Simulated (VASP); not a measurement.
# CaZrN2 (R-3m) in VASP: single point with PBEsol

Aim: the single point of CaZrN2 with PBEsol.

Everything below comes from runs of VASP 6.6.1. Logs are shortened: lines on timing, memory, paths and dates and some standing lists are left out, and cuts for length are marked.

### 1 The cell of the first run

Symmetry: R-3m, No. 166, trigonal system. Conventional cell: a = 3.314 Å, b = 3.314 Å, c = 16.820 Å, α = 90.00°, β = 90.00°, γ = 120.00°. Ca (site symmetry -3m) has 6 N at 2.50 Å and 6 Ca at 3.31 Å and 6 Zr at 3.39 Å within 3.4 Å. Within 3.0 Å of Zr (site symmetry -3m) lie 6 N at 2.26 Å. N (site symmetry 3m) has 3 Zr at 2.26 Å and 3 Ca at 2.50 Å and 3 N at 3.07 Å within 3.1 Å.

### 2 Single point, PBEsol

Input file INCAR:

```
  PREC = Accurate
  ENCUT = 600
  EDIFF = 1E-6
  ISMEAR = 0
  SIGMA = 0.01
  LREAL = F
  LASPH = T
  NELM = 120
  ALGO = Normal
  ISIF = 2
  LWAVE = F
  LCHARG = T
  GGA = PS
  LELF = T
  LVHAR = T
  NBANDS = 24
  GGA_COMPAT = F
```

Input file KPOINTS:

```
regular mesh
0
Gamma
  4 4 4
```

Input file POSCAR:

```
CaZrN2
1.0
    1.6570904600      0.9567216300      5.6066931700
   -1.6570904600      0.9567216300      5.6066931700
    0.0000000000     -1.9134432500      5.6066931700
Ca Zr N
1 1 2
Direct
    0.0000000000      0.0000000000      0.0000000000
    0.5000000000      0.5000000000      0.5000000000
    0.2381224000      0.2381224000      0.2381224000
    0.7618776000      0.7618776000      0.7618776000
```

Potentials or basis: VASP PAW PBE potentials, release 64 (Ca_sv, Zr_sv, N).

Run with:

```bash
$ cat potpaw_PBE.64/Ca_sv/POTCAR potpaw_PBE.64/Zr_sv/POTCAR potpaw_PBE.64/N/POTCAR > POTCAR
$ mpirun -np 1 vasp_std > vasp.out
```

OUTCAR:

```text
PREC = Accurate
   ENCUT = 600
   EDIFF = 1E-6
   ISMEAR = 0
   LREAL = F
   LASPH = T
   NELM = 120
   ISIF = 2
   GGA = PS

 ion  position               nearest neighbor table
   1  0.000  0.000  0.000-   2 3.39   2 3.39   2 3.39   2 3.39   2 3.39   2 3.39
   2  0.500  0.500  0.500-   3 2.26   3 2.26   4 2.26   4 2.26   3 2.26   4 2.26   1 3.39   1 3.39
                             1 3.39   1 3.39   1 3.39   1 3.39
   3  0.238  0.238  0.238-   2 2.26   2 2.26   2 2.26
   4  0.762  0.762  0.762-   2 2.26   2 2.26   2 2.26

  LATTYP: Found a trigonal (rhomboedric) cell.
 ALAT       =     5.9242107806
 COS(alpha) =     0.8435190666

  Lattice vectors:

 A1 = (   1.6570904600,   0.9567216300,   5.6066931700)
 A2 = (  -1.6570904600,   0.9567216300,   5.6066931700)
 A3 = (   0.0000000000,  -1.9134432500,   5.6066931700)

Analysis of symmetry for initial positions (statically):
=====================================================================
 Subroutine PRICEL returns:
 Original cell was already a primitive cell.

 Routine SETGRP: Setting up the symmetry group for a
 trigonal (rhombohedral) supercell.

 Subroutine GETGRP returns: Found 12 space group operations
 (whereof 12 operations were pure point group operations)
 out of a pool of 12 trial point group operations.

The static configuration has the point symmetry D_3d.

Analysis of symmetry for dynamics (positions and initial velocities):
=====================================================================
 Subroutine PRICEL returns:
 Original cell was already a primitive cell.

 Routine SETGRP: Setting up the symmetry group for a
 trigonal (rhombohedral) supercell.

 Subroutine GETGRP returns: Found 12 space group operations
 (whereof 12 operations were pure point group operations)
 out of a pool of 12 trial point group operations.

The dynamic configuration has the point symmetry D_3d.

 Subroutine INISYM returns: Found 12 space group operations
 (whereof 12 operations are pure point group operations),
 and found     1 'primitive' translations

----------------------------------------------------------------------------------------

                                     Primitive cell

  volume of cell :      53.3322

  direct lattice vectors                    reciprocal lattice vectors
     1.657090460  0.956721630  5.606693170     0.301733678  0.174206020  0.059452751
    -1.657090460  0.956721630  5.606693170    -0.301733678  0.174206020  0.059452751
     0.000000000 -1.913443250  5.606693170     0.000000000 -0.348412040  0.059452751

  length of vectors
     5.924210781  5.924210781  5.924210781     0.353448129  0.353448129  0.353448128

  position of ions in fractional coordinates (direct lattice)
     0.000000000  0.000000000  0.000000000
     0.500000000  0.500000000  0.500000000
     0.238122400  0.238122400  0.238122400
     0.761877600  0.761877600  0.761877600

  ion indices of the primitive-cell ions
   primitive index   ion index
                 1           1
                 2           2
                 3           3
                 4           4

----------------------------------------------------------------------------------------

 KPOINTS: regular mesh

Automatic generation of k-mesh.
 Grid dimensions read from file:
 generate k-points for:    4    4    4

 Generating k-lattice:

  Cartesian coordinates                     Fractional coordinates (reciprocal lattice)
     0.075433420  0.043551505  0.014863188     0.250000000  0.000000000  0.000000000
    -0.075433420  0.043551505  0.014863188     0.000000000  0.250000000  0.000000000
     0.000000000 -0.087103010  0.014863188    -0.000000000 -0.000000000  0.250000000

  Length of vectors
     0.088362032  0.088362032  0.088362032

  Shift w.r.t. Gamma in fractional coordinates (k-lattice)
     0.000000000  0.000000000  0.000000000

 Subroutine IBZKPT returns following result:
 ===========================================

 Found     13 irreducible k-points:

 Following reciprocal coordinates:
            Coordinates               Weight
  0.000000  0.000000  0.000000      1.000000
  0.250000 -0.000000  0.000000      6.000000
  0.500000 -0.000000  0.000000      3.000000
  0.250000  0.250000  0.000000      6.000000
  0.500000  0.250000  0.000000     12.000000
 -0.250000  0.250000  0.000000      6.000000
  0.500000  0.500000  0.000000      3.000000
  0.250000  0.250000  0.250000      2.000000
  0.500000  0.250000  0.250000      6.000000
 -0.250000  0.250000  0.250000      6.000000
  0.500000  0.500000  0.250000      6.000000
 -0.250000  0.500000  0.250000      6.000000
  0.500000  0.500000  0.500000      1.000000
   k-points           NKPTS =     13   k-points in BZ     NKDIM =     13   number of bands    NBANDS=     24
   number of dos      NEDOS =    301   number of ions     NIONS =      4
   total plane-waves  NPLWV = 110592
   dimension x,y,z NGX =    48 NGY =   48 NGZ =   48
   dimension x,y,z NGXF=    96 NGYF=   96 NGZF=   96
   ions per type =               1   1   2
   NGX,Y,Z   is equivalent  to a cutoff of  13.47, 13.47, 13.47 a.u.
   NGXF,Y,Z  is equivalent  to a cutoff of  26.94, 26.94, 26.94 a.u.
 SYSTEM =  unknown system
   PREC   = accura    normal or accurate (medium, high low for compatibility)
   ISTART =      0    job   : 0-new  1-cont  2-samecut
   ICHARG =      2    charge: 1-file 2-atom 10-const
   ISPIN  =      1    spin polarized calculation?
   LNONCOLLINEAR =      F non collinear calculations
   LSORBIT =      F    spin-orbit coupling
   LASPH  =      T    aspherical Exc in radial PAW
   ENCUT  =  600.0 eV  44.10 Ry    6.64 a.u.  11.83 11.83 11.83*2*pi/ulx,y,z
   NELM   =    120;   NELMIN=  2; NELMDL= -5     # of ELM steps
   EDIFF  = 0.1E-05   stopping-criterion for ELM
   LREAL  =      F    real-space projection
   EDIFFG = 0.1E-04   stopping-criterion for IOM
   NSW    =      0    number of steps for IOM
   IBRION =     -1    ionic relax: 0-MD 1-quasi-New 2-CG
   NFREE  =      0    steps in history (QN), initial steepest desc. (CG)
   ISIF   =      2    stress and relaxation
   ISYM   =      2    0-nonsym 1-usesym 2-fastsym
   POTIM  = 0.5000    time-step for ionic-motion
   TEBEG  =    0.0;   TEEND  =   0.0 temperature during run
   PSTRESS=    0.0 pullay stress
   NELECT =      32.0000    total number of electrons
   NUPDOWN=      -1.0000    fix difference up-down
   EMIN   =  10.00;   EMAX   =-10.00  energy-range for DOS
   EFERMI =   0.00;   METHOD = LEGACY
   ISMEAR =     0;   SIGMA  =   0.01  broadening in eV -4-tet -1-fermi 0-gaus
   EFERMI_NEDOS =   21; number of points for ismear=-14 and -15
   IALGO  =     38    algorithm
   IMIX   =      4    mixing-type and parameters
     AMIX     =   0.40;   BMIX     =  1.00
     AMIX_MAG =   1.60;   BMIX_MAG =  1.00
  volume/ion in A,a.u.               =      13.33        89.98
  Fermi-wavevector in a.u.,A,eV,Ry     =   1.380792  2.609318 25.940678  1.906586
  Thomas-Fermi vector in A             =   2.505636
   LORBIT       =      0    0 simple, 1 ext, 2 COOP (PROOUT), +10 PAW based schemes
   GGA     = PS    functional components
   LHFCALC =     F    Hartree Fock is set to
   AEXX    =    0.0000 exact exchange contribution
   IVDW    =     0    specifies the selected vdW correction
   LEPSILON=     F    determine dielectric tensor
   LRPA    =     F    only Hartree local field effects (RPA)
 non-spin polarized calculation
 Gauss-broadening in eV      SIGMA  =   0.01
  energy-cutoff  :      600.00
  volume of cell :       53.33
 maximum number of plane-waves:      1822
   NGX = 23   NGY = 23   NGZ = 23

 number of electron      32.0000000 magnetization

 Free energy of the ion-electron system (eV)
  ---------------------------------------------------
  ext. energy  EPLUGINS =         0.00000000
  ---------------------------------------------------
  free energy    TOTEN  =       -34.97402255 eV

  energy without entropy =      -34.97402255  energy(sigma->0) =      -34.97402255

 E-fermi :   6.5272     XC(G=0): -11.5658

 val. band max:        6.4727264175   @ k =   0.0000   0.0000   0.0000
 cond. band min:       6.8348840109   @ k =   0.5000   0.5000   0.0000
 fundamental gap:      0.3621575934
 Fermi energy:         6.5271544806

 k-point     1 :       0.0000    0.0000    0.0000
  band No.  band energies     occupation
      1     -41.5737      2.00000
      2     -32.2304      2.00000
      3     -19.8481      2.00000
      4     -19.3493      2.00000
      5     -19.3493      2.00000
      6     -13.4829      2.00000
[... 16 lines left out ...]
     23      12.4681      0.00000
     24      12.9250      0.00000

 k-point     2 :       0.2500   -0.0000    0.0000
  band No.  band energies     occupation
      1     -41.5374      2.00000
      2     -32.1869      2.00000
      3     -19.7635      2.00000
      4     -19.7178      2.00000
      5     -19.4257      2.00000
      6     -13.5040      2.00000
[... 16 lines left out ...]
     23      12.5639      0.00000
     24      13.1304      0.00000

 k-point     3 :       0.5000   -0.0000    0.0000
  band No.  band energies     occupation
      1     -41.5008      2.00000
      2     -32.1428      2.00000
      3     -20.0763      2.00000
      4     -19.6604      2.00000
      5     -19.5007      2.00000
      6     -13.8364      2.00000
[... 16 lines left out ...]
     23      14.0349      0.00000
     24      14.0997      0.00000

 k-point     4 :       0.2500    0.2500    0.0000
  band No.  band energies     occupation
      1     -41.5374      2.00000
      2     -32.1869      2.00000
      3     -19.7616      2.00000
      4     -19.7207      2.00000
      5     -19.4260      2.00000
      6     -13.5029      2.00000
[... 16 lines left out ...]
     23      13.4237      0.00000
     24      13.7694      0.00000

 k-point     5 :       0.5000    0.2500    0.0000
  band No.  band energies     occupation
      1     -41.5008      2.00000
      2     -32.1428      2.00000
      3     -19.9389      2.00000
      4     -19.6766      2.00000
      5     -19.6409      2.00000
      6     -13.6940      2.00000
[... 16 lines left out ...]
     23      13.6666      0.00000
     24      14.0974      0.00000

 k-point     6 :      -0.2500    0.2500    0.0000
  band No.  band energies     occupation
      1     -41.5008      2.00000
      2     -32.1428      2.00000
      3     -19.9374      2.00000
      4     -19.6752      2.00000
      5     -19.6423      2.00000
      6     -13.6995      2.00000
[... 16 lines left out ...]
     23      13.4384      0.00000
     24      14.1492      0.00000

 k-point     7 :       0.5000    0.5000    0.0000
  band No.  band energies     occupation
      1     -41.5008      2.00000
      2     -32.1427      2.00000
      3     -20.0807      2.00000
      4     -19.6654      2.00000
      5     -19.5012      2.00000
      6     -13.8144      2.00000
[... 16 lines left out ...]
     23      13.5978      0.00000
     24      14.1716      0.00000

 k-point     8 :       0.2500    0.2500    0.2500
  band No.  band energies     occupation
      1     -41.5736      2.00000
      2     -32.2308      2.00000
      3     -19.8401      2.00000
      4     -19.3493      2.00000
      5     -19.3493      2.00000
      6     -13.5192      2.00000
[... 16 lines left out ...]
     23      12.3264      0.00000
     24      12.7815      0.00000

 k-point     9 :       0.5000    0.2500    0.2500
  band No.  band energies     occupation
      1     -41.5374      2.00000
      2     -32.1872      2.00000
      3     -19.7611      2.00000
      4     -19.7169      2.00000
      5     -19.4258      2.00000
      6     -13.4960      2.00000
[... 16 lines left out ...]
     23      12.6619      0.00000
     24      13.0152      0.00000

 k-point    10 :      -0.2500    0.2500    0.2500
  band No.  band energies     occupation
      1     -41.5008      2.00000
      2     -32.1427      2.00000
      3     -20.0785      2.00000
      4     -19.6629      2.00000
      5     -19.5009      2.00000
      6     -13.8254      2.00000
[... 16 lines left out ...]
     23      13.8808      0.00000
     24      14.0375      0.00000

 k-point    11 :       0.5000    0.5000    0.2500
  band No.  band energies     occupation
      1     -41.5374      2.00000
      2     -32.1872      2.00000
      3     -19.7590      2.00000
      4     -19.7200      2.00000
      5     -19.4260      2.00000
      6     -13.4943      2.00000
[... 16 lines left out ...]
     23      12.9118      0.00000
     24      13.3415      0.00000

 k-point    12 :      -0.2500    0.5000    0.2500
  band No.  band energies     occupation
      1     -41.5008      2.00000
      2     -32.1428      2.00000
      3     -19.9405      2.00000
      4     -19.6780      2.00000
      5     -19.6395      2.00000
      6     -13.6885      2.00000
[... 16 lines left out ...]
     23      13.8776      0.00000
     24      14.2817      0.00000

 k-point    13 :       0.5000    0.5000    0.5000
  band No.  band energies     occupation
      1     -41.5736      2.00000
      2     -32.2313      2.00000
      3     -19.8322      2.00000
      4     -19.3493      2.00000
      5     -19.3493      2.00000
      6     -13.5551      2.00000
[... 16 lines left out ...]
     23      13.1162      0.00000
     24      13.8501      0.00000

------------------------ aborting loop because EDIFF is reached ----------------------------------------

  FORCE on cell =-STRESS in cart. coord.  units (eV):
  Direction    XX          YY          ZZ          XY          YZ          ZX
  --------------------------------------------------------------------------------------
  -------------------------------------------------------------------------------------
  Total       -1.2037817     -1.2037817     -1.3892877      0.0000000     -0.0000000      0.0000000
  in kB      -36.1633343    -36.1633345    -41.7362010      0.0000000     -0.0000000      0.0000000
  external PRESSURE =     -38.0209566 kB  Pullay stress =       0.0000000 kB

 VOLUME and BASIS-vectors are now :
 -----------------------------------------------------------------------------
  energy-cutoff  :      600.00
  volume of cell :       53.33
      direct lattice vectors                 reciprocal lattice vectors
     1.657090460  0.956721630  5.606693170     0.301733678  0.174206020  0.059452751
    -1.657090460  0.956721630  5.606693170    -0.301733678  0.174206020  0.059452751
     0.000000000 -1.913443250  5.606693170     0.000000000 -0.348412040  0.059452751

 POSITION                                       TOTAL-FORCE (eV/Angst)
 -----------------------------------------------------------------------------------
      0.00000      0.00000      0.00000         0.000000      0.000000      0.000000
      0.00000      0.00000      8.41004         0.000000     -0.000000      0.000000
      0.00000      0.00000      4.00524         0.000000     -0.000000     -0.074159
      0.00000      0.00000     12.81484         0.000000      0.000000      0.074159
 -----------------------------------------------------------------------------------
    total drift:                                0.000000      0.000000     -0.000000

  FREE ENERGIE OF THE ION-ELECTRON SYSTEM (eV)
  ---------------------------------------------------
  free  energy   TOTEN  =       -34.9740225457 eV

  energy  without entropy=      -34.9740225457  energy(sigma->0) =      -34.97402255
```

It took 64 s on 1 thread of Intel Xeon 8259CL, shared host; peak memory 0.33 GiB.

Results:

```
Free energy            : -34.9740 eV
Pressure               : -3.8 GPa
Largest force          : 0.074 eV/Å
Band gap on the k mesh : 0.36 eV (least direct gap 1.00 eV)
```

Forces in eV/Å, atoms in the order of the input:
```
Ca   0.000  0.000  0.000
Zr   0.000  0.000  0.000
N    0.000  0.000 -0.074
N    0.000  0.000  0.074
```

Caveat: the k points lie up to 0.56 Å⁻¹ apart; semilocal functionals underestimate gaps; the PAW data sets were made with another functional, which shifts forces and pressure a little. A k mesh can miss the band edges.
